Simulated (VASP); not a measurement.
# Li3Ca (I4/mmm) in VASP: single point with r2SCAN

Aim: the single point of Li3Ca with r2SCAN.

Program: VASP 6.6.1. These are calculated values, not measurements. Logs are shortened: lines on timing, memory, paths and dates and some standing lists are left out, and cuts for length are marked.

## Step 1: Starting point

Symmetry: I4/mmm, No. 139, tetragonal system. The conventional cell has a = 4.665 Å, b = 4.665 Å, c = 9.781 Å, α = 90.00°, β = 90.00°, γ = 90.00°. Li (site symmetry -4m2) has 8 Li at 3.30 to 3.38 Å and 4 Ca at 3.38 Å as nearest neighbours. Li (site symmetry 4/mmm) has 4 Ca at 3.30 Å and 8 Li at 3.38 Å as nearest neighbours. Ca (site symmetry 4/mmm) is surrounded by 12 Li at 3.30 to 3.38 Å.

The cell comes from a database or a generator and needn't be the stable form of this composition.

## Step 2: Single point, r2SCAN

POSCAR reads:

```
Li3Ca
1.0
   -2.3324434200      2.3324434200      4.8904955500
    2.3324434200     -2.3324434200      4.8904955500
    2.3324434200      2.3324434200     -4.8904955500
Li Ca
3 1
Direct
    0.7499999995      0.2499999995      0.5000000000
    0.2499999995      0.7499999995      0.5000000000
    0.5000000000      0.5000000000      0.0000000000
    0.0000000000      0.0000000000      0.0000000000
```

INCAR.step1 reads:

```
SYSTEM = Li3Ca
PREC = Accurate
ENCUT = 520
ISMEAR = -1
SIGMA = 0.1
LREAL = .False.
LASPH = .True.
NELM = 100
NBANDS = 18
GGA = PE
ALGO = Normal
EDIFF = 1E-4
LWAVE = .True.
LCHARG = .False.
```

INCAR.step2 reads:

```
SYSTEM = Li3Ca
PREC = Accurate
ENCUT = 520
EDIFF = 1E-7
ISMEAR = -1
SIGMA = 0.1
LREAL = .False.
LASPH = .True.
NELM = 100
ALGO = Normal
ISIF = 2
LWAVE = .False.
LCHARG = .True.
METAGGA = R2SCAN
LMIXTAU = .True.
LELF = .True.
LVHAR = .True.
NBANDS = 18
ISTART = 1
```

KPOINTS reads:

```
Automatic mesh
0
Gamma
  7 7 7
  0 0 0
```

Potentials or basis: VASP PAW PBE potentials, release 64 (Li_sv, Ca_sv).

Started as:

```
$ cat potpaw_PBE.64/Li_sv/POTCAR potpaw_PBE.64/Ca_sv/POTCAR > POTCAR
$ cp INCAR.step1 INCAR
$ mpirun -np 1 vasp_std > vasp.out
$ cp INCAR.step2 INCAR
$ mpirun -np 1 vasp_std > vasp.out
```

OUTCAR:

```text
SYSTEM = Li3Ca
   PREC = Accurate
   ENCUT = 520
   EDIFF = 1E-7
   ISMEAR = -1
   LREAL = .False.
   LASPH = .True.
   NELM = 100
   ISIF = 2
   METAGGA = R2SCAN
   ISTART = 1

 ion  position               nearest neighbor table
   1  0.750  0.250  0.500-
   2  0.250  0.750  0.500-
   3  0.500  0.500  0.000-
   4  0.000  0.000  0.000-

  LATTYP: Found a body centered tetragonal cell.
 ALAT       =     4.6648868400
 C/A-ratio  =     2.0967263377

  Lattice vectors:

 A1 = (  -2.3324434200,   2.3324434200,   4.8904955500)
 A2 = (   2.3324434200,  -2.3324434200,   4.8904955500)
 A3 = (   2.3324434200,   2.3324434200,  -4.8904955500)

Analysis of symmetry for initial positions (statically):
=====================================================================
 Subroutine PRICEL returns:
 Original cell was already a primitive cell.

 Routine SETGRP: Setting up the symmetry group for a
 body centered tetragonal supercell.

 Subroutine GETGRP returns: Found 16 space group operations
 (whereof 16 operations were pure point group operations)
 out of a pool of 16 trial point group operations.

The static configuration has the point symmetry D_4h.

Analysis of symmetry for dynamics (positions and initial velocities):
=====================================================================
 Subroutine PRICEL returns:
 Original cell was already a primitive cell.

 Routine SETGRP: Setting up the symmetry group for a
 body centered tetragonal supercell.

 Subroutine GETGRP returns: Found 16 space group operations
 (whereof 16 operations were pure point group operations)
 out of a pool of 16 trial point group operations.

The dynamic configuration has the point symmetry D_4h.

 Subroutine INISYM returns: Found 16 space group operations
 (whereof 16 operations are pure point group operations),
 and found     1 'primitive' translations

----------------------------------------------------------------------------------------

                                     Primitive cell

  volume of cell :     106.4229

  direct lattice vectors                    reciprocal lattice vectors
    -2.332443420  2.332443420  4.890495550     0.000000000  0.214367472  0.102239128
     2.332443420 -2.332443420  4.890495550     0.214367472  0.000000000  0.102239128
     2.332443420  2.332443420 -4.890495550     0.214367472  0.214367472  0.000000000

  length of vectors
     5.898943239  5.898943239  5.898943239     0.237500005  0.237500005  0.303161387

  position of ions in fractional coordinates (direct lattice)
     0.749999999  0.249999999  0.500000000
     0.249999999  0.749999999  0.500000000
     0.500000000  0.500000000  0.000000000
     0.000000000  0.000000000  0.000000000

  ion indices of the primitive-cell ions
   primitive index   ion index
                 1           1
                 2           2
                 3           3
                 4           4

----------------------------------------------------------------------------------------

 KPOINTS: Automatic mesh

Automatic generation of k-mesh.
 Grid dimensions read from file:
 generate k-points for:    7    7    7

 Generating k-lattice:

  Cartesian coordinates                     Fractional coordinates (reciprocal lattice)
     0.000000000  0.030623925  0.014605590     0.142857143  0.000000000  0.000000000
     0.030623925  0.000000000  0.014605590     0.000000000  0.142857143  0.000000000
     0.030623925  0.030623925  0.000000000     0.000000000  0.000000000  0.142857143

  Length of vectors
     0.033928572  0.033928572  0.043308770

  Shift w.r.t. Gamma in fractional coordinates (k-lattice)
     0.000000000  0.000000000  0.000000000

 Subroutine IBZKPT returns following result:
 ===========================================

 Found     40 irreducible k-points:

 Following reciprocal coordinates:
            Coordinates               Weight
  0.000000  0.000000  0.000000      1.000000
  0.142857  0.000000  0.000000      8.000000
  0.285714  0.000000  0.000000      8.000000
  0.428571  0.000000  0.000000      8.000000
  0.142857  0.142857  0.000000      8.000000
  0.285714  0.142857  0.000000     16.000000
[... 16 lines left out ...]
 -0.142857  0.285714  0.142857      8.000000
 -0.428571  0.428571  0.142857      8.000000
 [... further k-points ...]
   k-points           NKPTS =     40   k-points in BZ     NKDIM =     40   number of bands    NBANDS=     18
   number of dos      NEDOS =    301   number of ions     NIONS =      4
   total plane-waves  NPLWV = 110592
   dimension x,y,z NGX =    48 NGY =   48 NGZ =   48
   dimension x,y,z NGXF=    96 NGYF=   96 NGZF=   96
   ions per type =               3   1
   NGX,Y,Z   is equivalent  to a cutoff of  13.53, 13.53, 13.53 a.u.
   NGXF,Y,Z  is equivalent  to a cutoff of  27.06, 27.06, 27.06 a.u.
 SYSTEM =  Li3Ca
   PREC   = accura    normal or accurate (medium, high low for compatibility)
   ISTART =      1    job   : 0-new  1-cont  2-samecut
   ICHARG =      0    charge: 1-file 2-atom 10-const
   ISPIN  =      1    spin polarized calculation?
   LNONCOLLINEAR =      F non collinear calculations
   LSORBIT =      F    spin-orbit coupling
   LASPH  =      T    aspherical Exc in radial PAW
   ENCUT  =  520.0 eV  38.22 Ry    6.18 a.u.  10.97 10.97 10.97*2*pi/ulx,y,z
   NELM   =    100;   NELMIN=  2; NELMDL=  0     # of ELM steps
   EDIFF  = 0.1E-06   stopping-criterion for ELM
   LREAL  =      F    real-space projection
   EDIFFG = 0.1E-05   stopping-criterion for IOM
   NSW    =      0    number of steps for IOM
   IBRION =     -1    ionic relax: 0-MD 1-quasi-New 2-CG
   NFREE  =      0    steps in history (QN), initial steepest desc. (CG)
   ISIF   =      2    stress and relaxation
   ISYM   =      2    0-nonsym 1-usesym 2-fastsym
   POTIM  = 0.5000    time-step for ionic-motion
   TEBEG  =    0.0;   TEEND  =   0.0 temperature during run
   PSTRESS=    0.0 pullay stress
   NELECT =      19.0000    total number of electrons
   NUPDOWN=      -1.0000    fix difference up-down
   EMIN   =  10.00;   EMAX   =-10.00  energy-range for DOS
   EFERMI =   0.00;   METHOD = LEGACY
   ISMEAR =    -1;   SIGMA  =   0.10  broadening in eV -4-tet -1-fermi 0-gaus
   EFERMI_NEDOS =   21; number of points for ismear=-14 and -15
   IALGO  =     38    algorithm
   IMIX   =      4    mixing-type and parameters
     AMIX     =   0.40;   BMIX     =  1.00
     AMIX_MAG =   1.60;   BMIX_MAG =  1.00
  volume/ion in A,a.u.               =      26.61       179.54
  Fermi-wavevector in a.u.,A,eV,Ry     =   0.921823  1.741993 11.561661  0.849758
  Thomas-Fermi vector in A             =   2.047282
   LORBIT       =      0    0 simple, 1 ext, 2 COOP (PROOUT), +10 PAW based schemes
   METAGGA = R2SCAN    functional components
   LHFCALC =     F    Hartree Fock is set to
   AEXX    =    0.0000 exact exchange contribution
   IVDW    =     0    specifies the selected vdW correction
   LEPSILON=     F    determine dielectric tensor
   LRPA    =     F    only Hartree local field effects (RPA)
 non-spin polarized calculation
  energy-cutoff  :      520.00
  volume of cell :      106.42
 maximum number of plane-waves:      2890
 NGX is ok and might be reduce to    48
   NGX = 21   NGY = 21   NGZ = 21

 number of electron      19.0000003 magnetization

 Free energy of the ion-electron system (eV)
  ---------------------------------------------------
  ext. energy  EPLUGINS =         0.00000000
  ---------------------------------------------------
  free energy    TOTEN  =       -14.05203492 eV

  energy without entropy =      -13.96343290  energy(sigma->0) =      -14.00773391

 E-fermi :   1.0606     XC(G=0):  -7.6664

 val. band max:        1.0146609807   @ k =   0.2857   0.2857   0.0000
 cond. band min:       1.0656335674   @ k =  -0.4286   0.1429   0.0000
 fundamental gap:      0.0509725868
 Fermi energy:         1.0605990918

 k-point     1 :       0.0000    0.0000    0.0000
  band No.  band energies     occupation
      1     -47.1847      2.00000
      2     -47.1793      2.00000
      3     -47.0026      2.00000
      4     -42.8096      2.00000
      5     -22.9305      2.00000
      6     -22.9018      2.00000
[... 10 lines left out ...]
     17       5.6281      0.00000
     18       6.8435      0.00000

 k-point     2 :       0.1429    0.0000    0.0000
  band No.  band energies     occupation
      1     -47.1844      2.00000
      2     -47.1796      2.00000
      3     -47.0026      2.00000
      4     -42.8096      2.00000
      5     -22.9305      2.00000
      6     -22.9040      2.00000
[... 10 lines left out ...]
     17       5.3946      0.00000
     18       6.9147      0.00000

 k-point     3 :       0.2857    0.0000    0.0000
  band No.  band energies     occupation
      1     -47.1836      2.00000
      2     -47.1803      2.00000
      3     -47.0026      2.00000
      4     -42.8094      2.00000
      5     -22.9303      2.00000
      6     -22.9090      2.00000
[... 10 lines left out ...]
     17       5.6603      0.00000
     18       7.1282      0.00000

 k-point     4 :       0.4286    0.0000    0.0000
  band No.  band energies     occupation
      1     -47.1825      2.00000
      2     -47.1814      2.00000
      3     -47.0026      2.00000
      4     -42.8093      2.00000
      5     -22.9301      2.00000
      6     -22.9131      2.00000
[... 375 lines left out ...]
      4     -42.8092      2.00000
      5     -22.9299      2.00000
      6     -22.9129      2.00000
[... 10 lines left out ...]
     17       5.6333      0.00000
     18       6.6830      0.00000

 k-point    23 :      -0.1429    0.2857    0.1429
  band No.  band energies     occupation
      1     -47.1825      2.00000
      2     -47.1813      2.00000
      3     -47.0026      2.00000
      4     -42.8093      2.00000
      5     -22.9300      2.00000
      6     -22.9130      2.00000
[... 10 lines left out ...]
     17       5.9594      0.00000
     18       6.8744      0.00000

 k-point    24 :      -0.4286    0.4286    0.1429
  band No.  band energies     occupation
      1     -47.1823      2.00000
      2     -47.1816      2.00000
      3     -47.0026      2.00000
      4     -42.8091      2.00000
      5     -22.9297      2.00000
      6     -22.9126      2.00000
[... 10 lines left out ...]
     17       6.0781      0.00000
     18       6.7596      0.00000

 [... further k-points ...]
[... 5 lines left out ...]
  --------------------------------------------------------------------------------------
  -------------------------------------------------------------------------------------
  Total        0.1281258      0.1281258      0.1053112      0.0000000      0.0000000      0.0000000
  in kB        1.9289108      1.9289108      1.5854413      0.0000000      0.0000000      0.0000000
  external PRESSURE =       1.8144210 kB  Pullay stress =       0.0000000 kB

 VOLUME and BASIS-vectors are now :
 -----------------------------------------------------------------------------
  energy-cutoff  :      520.00
  volume of cell :      106.42
      direct lattice vectors                 reciprocal lattice vectors
    -2.332443420  2.332443420  4.890495550     0.000000000  0.214367472  0.102239128
     2.332443420 -2.332443420  4.890495550     0.214367472  0.000000000  0.102239128
     2.332443420  2.332443420 -4.890495550     0.214367472  0.214367472  0.000000000

 POSITION                                       TOTAL-FORCE (eV/Angst)
 -----------------------------------------------------------------------------------
     -0.00000      2.33244      2.44525        -0.000000      0.000000     -0.000000
      2.33244     -0.00000      2.44525         0.000000     -0.000000      0.000000
      0.00000      0.00000      4.89050        -0.000000     -0.000000     -0.000000
      0.00000      0.00000      0.00000        -0.000000     -0.000000     -0.000000
 -----------------------------------------------------------------------------------
    total drift:                                0.000000      0.000000      0.000004

  FREE ENERGIE OF THE ION-ELECTRON SYSTEM (eV)
  ---------------------------------------------------
  free  energy   TOTEN  =       -14.0520349153 eV

  energy  without entropy=      -13.9634328963  energy(sigma->0) =      -14.00773391
```

It took 8.5 min on 1 thread of Intel Xeon 6975P-C (Granite Rapids), shared host; peak memory 0.4 GiB.

Results:

```
Free energy            : -14.0520 eV
Band gap on the k mesh : none (metal or under the smearing width)
```

Caveat: the cutoff is under 1.25 times the usual one of these potentials, so pressure, stress and relaxed cells hold a basis-set (Pulay) error; the PAW data sets were made with another functional, which shifts forces and pressure a little.
